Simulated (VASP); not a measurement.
# A vacancy on the Al site in TiAl3, part 2 of 2

Aim: the formation energy and local structure of a vacancy on the Al site in TiAl3. The start is a computed cell from the Materials Project.

VASP 6.6.1, plane waves and PAW; the level of theory is named at each step.

So far. Step 5 (Reference Ti): The run ended after 6 ionic steps, 0.136 eV below its first step, once forces and stress met EDIFFG = -0.02. Step 5 (Reference Ti): Energy at zero smearing: -17.06259 eV.

## Step 6: The defect cell (continued)

Step by step:

| step | energy less that of the first step (eV) | largest force (eV/Å) |
| --- | --- | --- |
| 1 | 0.0000 | 0.2037 |
| 2 | -0.0142 | 0.1675 |
| 3 | -0.0308 | 0.1001 |
| 4 | -0.0326 | 0.0846 |
| 5 | -0.0386 | 0.0527 |
| 6 | -0.0407 | 0.0565 |
| 7 | -0.0422 | 0.0207 |

The atoms that moved most (Å):

| atom | dx | dy | dz | length |
| --- | --- | --- | --- | --- |
| Al25 | 0.000 | -0.019 | 0.045 | 0.049 |
| Al24 | 0.019 | 0.000 | -0.045 | 0.049 |
| Al28 | 0.000 | 0.019 | 0.045 | 0.049 |
| Al27 | -0.019 | 0.000 | -0.045 | 0.049 |
| Al19 | -0.029 | -0.029 | 0.000 | 0.041 |
| Al22 | -0.029 | 0.029 | 0.000 | 0.041 |
| Al21 | 0.029 | 0.029 | 0.000 | 0.041 |
| Al16 | 0.029 | -0.029 | 0.000 | 0.041 |

Final coordinates:

```xyz
31
Lattice="-3.7787 3.7787 8.4821 3.7787 -3.7787 8.4821 3.7787 3.7787 -8.4821" Properties=species:S:1:pos:R:3 pbc="T T T"
Ti   -0.0212    0.0000   -0.0037
Ti    1.8894    1.8990   -4.2395
Ti    1.8894   -1.9105    4.2448
Ti    3.7999    0.0000   -0.0037
Ti   -1.8894    1.8797    4.2427
Ti    0.0097    3.7787   -0.0016
Ti   -0.0097    0.0000    8.4805
Ti    1.8894    1.9105    4.2448
Al    3.7812    1.8869   -2.1205
Al    3.7762   -1.8919    6.3616
Al    5.6681    0.0000    2.1114
Al    0.0025    1.8919    6.3616
Al    1.8894    3.7787    2.1297
Al    1.8894    0.0000   10.6027
Al    3.7762    1.8919    6.3616
Al    0.0290    1.8603    2.1205
Al    1.8894    3.7787   -2.1205
Al    1.8894    0.0000    6.3592
Al    3.7497    1.8603    2.1205
Al   -1.8894    3.7787    6.3640
Al    0.0290    5.6971    2.1205
Al   -0.0290    1.9184   10.6027
Al    1.8894    3.7787    6.3616
Al    0.0193    0.0000    4.1962
Al    1.8894    1.8700    0.0448
Al    1.8894   -1.8803    8.4964
Al    3.7594    0.0000    4.1962
Al   -1.8894    1.9087    8.5269
Al   -0.0091    3.7787    4.2268
Al    0.0091    0.0000   12.7089
Al    1.8894    1.8803    8.4964
```

This step gave:

- electronic cycles: 73
- electrons: 101
- free energy (TOTEN): -175.1630 eV
- energy at zero smearing: -175.1713 eV
- Fermi energy: 6.590 eV

Valence density in the ab plane at fractional z = 0.250, through the centre, with atoms of Al within 0.45 Å of it. It is the smooth field of the valence electrons, not physical close to the nuclei.

Values in e/Å³, 13 rows by 16 columns, each cell a mean:
```
0.23 0.19 0.20 0.20 0.17 0.19 0.20 0.21 0.23 0.19 0.20 0.20 0.17 0.19 0.21 0.22
0.22 0.11 0.06 0.21 0.21 0.21 0.22 0.20 0.22 0.11 0.06 0.21 0.21 0.21 0.22 0.20
0.18 0.21 0.18 0.22 0.23 0.21 0.20 0.17 0.18 0.21 0.18 0.22 0.22 0.21 0.20 0.17
0.17 0.19 0.21 0.22 0.24 0.21 0.21 0.18 0.17 0.19 0.21 0.22 0.23 0.21 0.21 0.19
0.20 0.21 0.21 0.20 0.22 0.10 0.09 0.21 0.20 0.21 0.21 0.20 0.22 0.11 0.09 0.21
0.17 0.16 0.18 0.18 0.20 0.19 0.14 0.21 0.22 0.21 0.20 0.18 0.20 0.20 0.13 0.17
0.10 0.08 0.09 0.12 0.16 0.19 0.21 0.23 0.24 0.22 0.21 0.17 0.17 0.20 0.21 0.15
0.07 0.04 0.04 0.07 0.13 0.20 0.21 0.20 0.22 0.12 0.13 0.21 0.19 0.20 0.20 0.13
0.09 0.05 0.04 0.05 0.11 0.19 0.21 0.19 0.21 0.17 0.10 0.20 0.21 0.20 0.21 0.16
0.14 0.10 0.08 0.09 0.13 0.19 0.21 0.17 0.17 0.20 0.22 0.23 0.24 0.22 0.20 0.17
0.18 0.18 0.17 0.16 0.18 0.13 0.18 0.21 0.18 0.19 0.21 0.21 0.23 0.15 0.17 0.20
0.21 0.21 0.22 0.20 0.22 0.14 0.07 0.20 0.21 0.21 0.21 0.20 0.21 0.14 0.07 0.20
0.23 0.21 0.19 0.17 0.18 0.21 0.21 0.23 0.22 0.21 0.20 0.17 0.17 0.21 0.21 0.23
```
Columns run along a (10.0 Å), rows up along b (10.0 Å). Atoms in or near the plane, at fractional coordinates: Al at (0.12, 0.87), Al at (0.63, 0.38), Al at (0.62, 0.87), Al at (0.37, 0.13), Al at (0.37, 0.62), Al at (0.88, 0.13), Al at (0.88, 0.62).

The run ended after 7 ionic steps, 0.042 eV below its first step, once the forces on the free atoms met EDIFFG = -0.03.

The 12 first neighbours (Al and Ti) lie 2.78 Å from the site on average (2.67 to 2.84) in the perfect crystal and 2.76 Å on average after the relaxation (-0.8 %, spread from 2.63 to 2.86 Å).

## Step 7: Formation energies

This step: point defect, LDA; plane waves and PAW (VASP 6.6.1).

Derived from the runs above.

Numbers from this step:

```yaml
formation_energy_of_the_neutral_defect: 2.780 eV
host_formation_enthalpy: -0.4112 eV/atom
```

Formation energy:

| formation energy (eV) | largest move (Å) |
| --- | --- |
| 2.78 | 0.04881 |

The formation energy is the energy of the relaxed defect cell less that of the perfect cell, with each removed atom booked to its reference and each added atom taken from it.

References, in eV an atom: Al -4.197 (crystal Fm-3m) and Ti -8.531 (crystal P6_3/mmc). They were run at the supercell's cutoff and functional, without U, and count both elements from their own phases.

## Step 8: Defect, other settings: ALGO = "All" and k = [3, 3, 3]

This step: LDA; plane waves and PAW (Ti, Al) (VASP 6.6.1).

The run is repeated with some settings moved, to see what they change.

File INCAR:

```
SYSTEM = Ti8Al23
PREC = Normal
ENCUT = 300
EDIFF = 1E-05
NELM = 120
ISMEAR = 1
SIGMA = 0.2
LREAL = Auto
ALGO = All
GGA = CA
NBANDS = 72
LASPH = .TRUE.
LORBIT = 11
LWAVE = .FALSE.
LCHARG = .FALSE.
KPAR = 4
ISYM = 0
```

File POSCAR:

```
Ti8Al23
1.0
   -3.7787338536      3.7787338536      8.4821216914
    3.7787338536     -3.7787338536      8.4821216914
    3.7787338536      3.7787338536     -8.4821216914
Ti Al
8 23
Direct
    0.9997795137      0.9969803268      0.9972008131
    0.0013729204      0.0000948904      0.5012780300
    0.9974212994      0.5002204863      0.9972008131
    0.9997795137      0.5025787006      0.5027991869
    0.4988168604      0.0000948904      0.9987219700
    0.4999051096      0.0011831396      0.5012780300
    0.4999051096      0.4986270796      0.9987219700
    0.5030196732      0.5002204863      0.5027991869
    0.1246713205      0.3753286795      0.7500000000
    0.1246713205      0.8746713205      0.2493426410
    0.1244607503      0.8744607503      0.7500000000
    0.6253286795      0.3753286795      0.2506573590
    0.6255392497      0.3755392497      0.7500000000
    0.6250000000      0.8750000000      0.2500000000
    0.6253286795      0.8746713205      0.7500000000
    0.3711604298      0.1288395702      0.2500000000
    0.3750000000      0.1250000000      0.7500000000
    0.3748596206      0.6248596206      0.2500000000
    0.3711604298      0.6211604298      0.7423208596
    0.8751403794      0.1251403794      0.2500000000
    0.8788395702      0.1288395702      0.7576791404
    0.8788395702      0.6211604298      0.2500000000
    0.8750000000      0.6250000000      0.7500000000
    0.2473577735      0.2499139607      0.0025561872
    0.2500860393      0.2526422265      0.4974438128
    0.2520443133      0.7508435207      0.0012007925
    0.2473577735      0.7448015863      0.4974438128
    0.7551984137      0.2526422265      0.0025561872
    0.7491564793      0.2479556867      0.4987992075
    0.7491564793      0.7503572718      0.0012007925
    0.7496427282      0.7508435207      0.4987992075
```

File KPOINTS:

```
Automatic mesh
0
Monkhorst-Pack
3 3 3
0 0 0
```

Potentials, in the order of the species: Ti and Al (LDA family, release 64).

Started as:

```
$ mpirun -np 4 vasp_std
```

It took 3.1 min on 4 MPI ranks of AMD EPYC 7R43, shared host; peak memory 1.7 GiB; 13 min of CPU time.

The mesh holds 14 irreducible points against 13. ALGO acts on the way to self-consistency or on speed; a fully converged result doesn't depend on them, though slow mixing can meet EDIFF with the stress still off.

This step gave:

| Quantity | Value |
| --- | --- |
| electronic cycles | 25 |
| free energy (TOTEN) | -175.1331 eV |
| energy at zero smearing | -175.1306 eV |
| Fermi energy | 6.602 eV |

Settings moved on purpose: ALGO = All.

This is a single point on the relaxed geometry, 1.3 meV an atom from the last step of the relaxation.

## Step 9: Outcome

```json
{"formation energy at charge 0": "2.780 eV", "host formation enthalpy": "-0.411 eV/atom"}
```

In words: A vacancy on the Al site costs 2.78 eV, with every exchanged atom at the energy of its element. The 12 first neighbours (Al and Ti) lie 2.78 Å from the site on average (2.67 to 2.84) in the perfect crystal and 2.76 Å on average after the relaxation (-0.8 %, spread from 2.63 to 2.86 Å). With metallic smearing the value can move by tenths of an eV with the k mesh. The supercell of 32 atoms is small, so interactions between images remain.

[Lines on the potential files, build, host, timing and source positions are cut from VASP's logs without a mark.]

[Logs are printed without paths, hosts, clocks, repeated set-up lines and the standing remarks that a program may print on its own settings, such as how far it seeks lower states.]

[Hosts, paths, dates, database ids (printed as entryN), source tags and the programs' standing remarks are cut or masked in the printed files.]

[Runs that stopped without an error message from VASP are left out.]

[In band tables of VASP the shares of atoms and orbitals are scaled to a sum of 1 inside the atoms' spheres.]
